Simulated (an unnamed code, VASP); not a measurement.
# Bi (Bismuth) in two plane-wave programs, part 2 of 2

Aim: how closely do two programs agree when they are given the same cell, functional and k mesh? The structure shown is the end of the unnamed-code relaxation below.

VASP 6.6.1 and the unnamed code.

So far. Step 3 (VASP: single point, PBEsol, pair 1): The run ends at a pressure of -1.84 GPa, with forces up to 0.0022 eV/Å.

## 6. VASP: single point, PBEsol, pair 2

Level of this step: PBEsol; plane waves and PAW (Bi_d) (VASP).

The same cell, functional, mesh and smearing now go to VASP, with its own data sets.

The input, INCAR:

```
SYSTEM = Bi
PREC = Accurate
ENCUT = 500
EDIFF = 1E-06
NELM = 120
ISMEAR = 1
SIGMA = 0.2
LREAL = .FALSE.
ALGO = Normal
GGA = PS
NBANDS = 21
LORBIT = 11
LWAVE = .FALSE.
LCHARG = .FALSE.
ISIF = 2
LASPH = .TRUE.
GGA_COMPAT = .FALSE.
KPAR = 2
```

The input, POSCAR:

```
Bi
1.0
    2.2881957230      1.3210904166      3.7285513234
   -2.2881957230      1.3210904166      3.7285513234
    0.0000000000     -2.6421808332      3.7285513234
Bi
2
Direct
    0.2384201287      0.2384201273      0.2384201287
    0.7615798713      0.7615798727      0.7615798713
```

The input, KPOINTS:

```
Automatic mesh
0
Gamma
12 12 12
0 0 0
```

PAW data sets: Bi_d (PBE family, release 64).

On the command line:

```sh
mpirun -np 2 vasp_std
```

Numbers of over 12 decimals in the logs are rounded to 6 here.

What it wrote:

```text
[banner, memory and clock lines left out]
running    2 mpi-ranks, on    1 nodes
[...]
[... a notice as in an earlier step ...]

 LDA part: xc-table for (Slater+PW92), standard interpolation
 POSCAR, INCAR and KPOINTS ok, starting setup
[...]
entering main loop
       N       E                     dE             d eps       ncg     rms          rms(c)
DAV:   1     0.301531072652E+03    0.30153E+03   -0.16048E+04  7943   0.169E+03
DAV:   2     0.165409156256E+02   -0.28499E+03   -0.27885E+03  8018   0.441E+02
DAV:   3    -0.773748549566E+01   -0.24278E+02   -0.23960E+02  9452   0.146E+02
DAV:   4    -0.857159538955E+01   -0.83411E+00   -0.83339E+00  9620   0.297E+01
[...]
DAV:   8    -0.859351982089E+01    0.65834E-04   -0.13032E-03  9307   0.464E-01    0.145E-02
DAV:   9    -0.859352312809E+01   -0.33072E-05   -0.56246E-05 11622   0.755E-02    0.707E-03
DAV:  10    -0.859352269542E+01    0.43266E-06   -0.26469E-06  8181   0.127E-02
   1 F= -.85935227E+01 E0= -.85943318E+01  d E =0.242733E-02
```

OUTCAR, selected parts (step 6):

```text
  Total       -0.0330220     -0.0330220      0.5313565      0.0000000      0.0000000      0.0000000
  in kB       -0.7823418     -0.7823418     12.5886601      0.0000000      0.0000000      0.0000000
  external PRESSURE =       3.6746588 kB  Pullay stress =       0.0000000 kB

 POSITION                                       TOTAL-FORCE (eV/Angst)
 -----------------------------------------------------------------------------------
      0.00000     -0.00000      2.66689         0.000000      0.000000      0.003004
     -0.00000      0.00000      8.51877         0.000000     -0.000000     -0.003004
 -----------------------------------------------------------------------------------
    total drift:                               -0.000000      0.000000      0.000000

  FREE ENERGIE OF THE ION-ELECTRON SYSTEM (eV)
  ---------------------------------------------------
  free  energy   TOTEN  =        -8.5935226954 eV

  energy  without entropy=       -8.5959500236  energy(sigma->0) =       -8.59433180

[... 1 part as in an earlier step ...]

[... 2 further parts left out ...]
[key lines of the parts left out:]
E-fermi :   6.5860
```

The run ends at a pressure of 0.37 GPa, with forces up to 0.0030 eV/Å.

## 7. Comparison

Compared:

```tsv
quantity	unnamed code	VASP	difference
pressure (GPa)	0.44	0.37	+0.07
```

The largest component of a force difference here is 3 meV/Å.

## 8. The unnamed code: relaxation, PBEsol

This run makes the geometry at which the two programs are then compared. The cell compared in this pair holds 67.93 Å³, against 67.63 Å³ for the pair before.

The structure compared here is the end of the unnamed-code relaxation.

The input, input.yaml:

```yaml
crystal:
  lattice:
    - [2.2749757716, 1.3134578742, 3.7673903997]
    - [-2.2749757716, 1.3134578742, 3.7673903997]
    - [0.0, -2.6269157483, 3.7673903997]
  atoms:
    - { symbol: Bi, position: [0.2375644718, 0.2375644719, 0.2375644718] }
    - { symbol: Bi, position: [0.7624355282, 0.7624355281, 0.7624355282] }
  conventional_axes: [[1, -1, 0], [0, 1, -1], [1, 1, 1]]
kpoints:
  mp_grid: { grid: [12, 12, 12] }
hamiltonian:
  xc: pbesol
  pseudopotentials: { kind: paw, paw: { folder: soft_1 }, xc_functional: pbe }
scf:
  occupations: { method: methfessel_paxton, width: 0.2 }
output:
  forces: true
  stress: true
  eigenvalues: true
relax:
  adjacent_minimum: "off"
  f_tol: 0.001
  max_steps: 60
  cell: { stress_tol: 0.01, fix: [c, angles] }
```

On the command line:

```sh
dft run input.yaml --threads 4 --pin off --max-ram 10240MiB --backend cpu --events-out ev --progress --plain --runs-dir out
```

What it wrote:

```text
[...]
Crystal: 2 atoms, lattice volume = 67.544 Å³
Basis set: ecut = 420 eV, 1327 PW (Γ), exchange–correlation on 64×64×64 points (8 copies of the dense FFT grid, shifted against one another)
Bands: 19, of which v1, the nominal top of the filled ones, is band 15 counted from 1 (14 counted from 0)
Symmetry: 4 space group operations
k-points: 476 of 1728
[...]
k-point 475: bands = [... 11 lower, -0.1427, 9.1276, 9.4648, 9.4648, 10.4000, 10.4000, 10.4416, 17.5859]
--- Relaxed structure (3 steps of the walk, 3 accepted, 1 SCFs on fresh bases) ---
[...]
cell:  # Å, volume = 67.9277 Å³
    - [2.281434, 1.317186, 3.767390]
    - [-2.281434, 1.317186, 3.767390]
    - [-1.884046478231996e-19, -2.634373, 3.767390]
  atoms:
    - { symbol: Bi, position: [0.237995, 0.237995, 0.237995] }
    - { symbol: Bi, position: [0.762005, 0.762005, 0.762005] }
[key lines of the parts left out:]
SCF converged after 6 iterations
Free energy (F): -24488.925153 eV
Fermi energy:    10.066209 eV
P = ⅓ Tr σ = 0.3214 GPa (3.214 kbar)
```

Elapsed: 33 s, on 4 threads of Arm Neoverse V1, shared host; peak memory 0.76 GiB.

## 9. VASP: single point, PBEsol, pair 3

The same cell, functional, mesh and smearing now go to VASP, with its own data sets.

INCAR is that of step 6.

The input, POSCAR:

```
Bi
1.0
    2.2814339068      1.3171864803      3.7673903997
   -2.2814339068      1.3171864803      3.7673903997
    0.0000000000     -2.6343729605      3.7673903997
Bi
2
Direct
    0.2379951249      0.2379951262      0.2379951249
    0.7620048751      0.7620048738      0.7620048751
```

KPOINTS is that of step 6.

On the command line:

```sh
mpirun -np 2 vasp_std
```

What it wrote:

```text
[... set-up lines as in an earlier step ...]
 entering main loop
       N       E                     dE             d eps       ncg     rms          rms(c)
DAV:   1     0.298421445229E+03    0.29842E+03   -0.16069E+04  7946   0.169E+03
DAV:   2     0.162026187939E+02   -0.28222E+03   -0.27617E+03  8058   0.438E+02
DAV:   3    -0.774764982232E+01   -0.23950E+02   -0.23627E+02  9369   0.145E+02
DAV:   4    -0.857645075373E+01   -0.82880E+00   -0.82734E+00  9580   0.295E+01
[...]
DAV:   8    -0.859857152328E+01    0.60088E-04   -0.12893E-03  9236   0.458E-01    0.152E-02
DAV:   9    -0.859857658060E+01   -0.50573E-05   -0.54431E-05 11927   0.685E-02    0.664E-03
DAV:  10    -0.859857608749E+01    0.49311E-06   -0.19884E-06  7862   0.105E-02
   1 F= -.85985761E+01 E0= -.85992908E+01  d E =0.214408E-02
```

OUTCAR, selected parts (step 9):

```text
  Total       -0.0322439     -0.0322439      0.3874284     -0.0000000      0.0000000      0.0000000
  in kB       -0.7605208     -0.7605208      9.1380818     -0.0000000      0.0000000      0.0000000
  external PRESSURE =       2.5390134 kB  Pullay stress =       0.0000000 kB

 POSITION                                       TOTAL-FORCE (eV/Angst)
 -----------------------------------------------------------------------------------
     -0.00000      0.00000      2.68986         0.000000      0.000000      0.002830
      0.00000     -0.00000      8.61231         0.000000     -0.000000     -0.002830
 -----------------------------------------------------------------------------------
    total drift:                               -0.000000     -0.000000      0.000000

  FREE ENERGIE OF THE ION-ELECTRON SYSTEM (eV)
  ---------------------------------------------------
  free  energy   TOTEN  =        -8.5985760875 eV

  energy  without entropy=       -8.6007201676  energy(sigma->0) =       -8.59929078

[... 1 part as in an earlier step ...]

[... 2 further parts left out ...]
[key lines of the parts left out:]
E-fermi :   6.5376
```

The run ends at a pressure of 0.25 GPa, with forces up to 0.0028 eV/Å.

## 10. Comparison

The two programs side by side:

```tsv
quantity	unnamed code	VASP	difference
pressure (GPa)	0.32	0.25	+0.07
```

The largest component of a force difference here is 3 meV/Å.

## 11. Results

```
difference in pressure (single point, PBEsol, pair 1) : 0.064 GPa
difference in pressure (single point, PBEsol, pair 2) : 0.069 GPa
difference in pressure (single point, PBEsol, pair 3) : 0.067 GPa
```

The difference in pressure is 0.069 GPa (single point, PBEsol, pair 2), within the 1 GPa picked in this series as the mark of a large difference. 3 further pairs of this series are not shown here. Such differences can come from data sets, numerical settings and the points named under the comparisons, not from the functional's error against experiment.

[Lines on the potential files, build, host, timing and source positions are cut from VASP's logs without a mark.]

[Logs are printed without paths, hosts, clocks, repeated set-up lines and the standing remarks that a program may print on its own settings, such as how far it seeks lower states.]

[Hosts, paths, dates, database ids (printed as entryN), source tags and the programs' standing remarks are cut or masked in the printed files.]

[VASP runs that did not converge can be left out without a line of their own.]
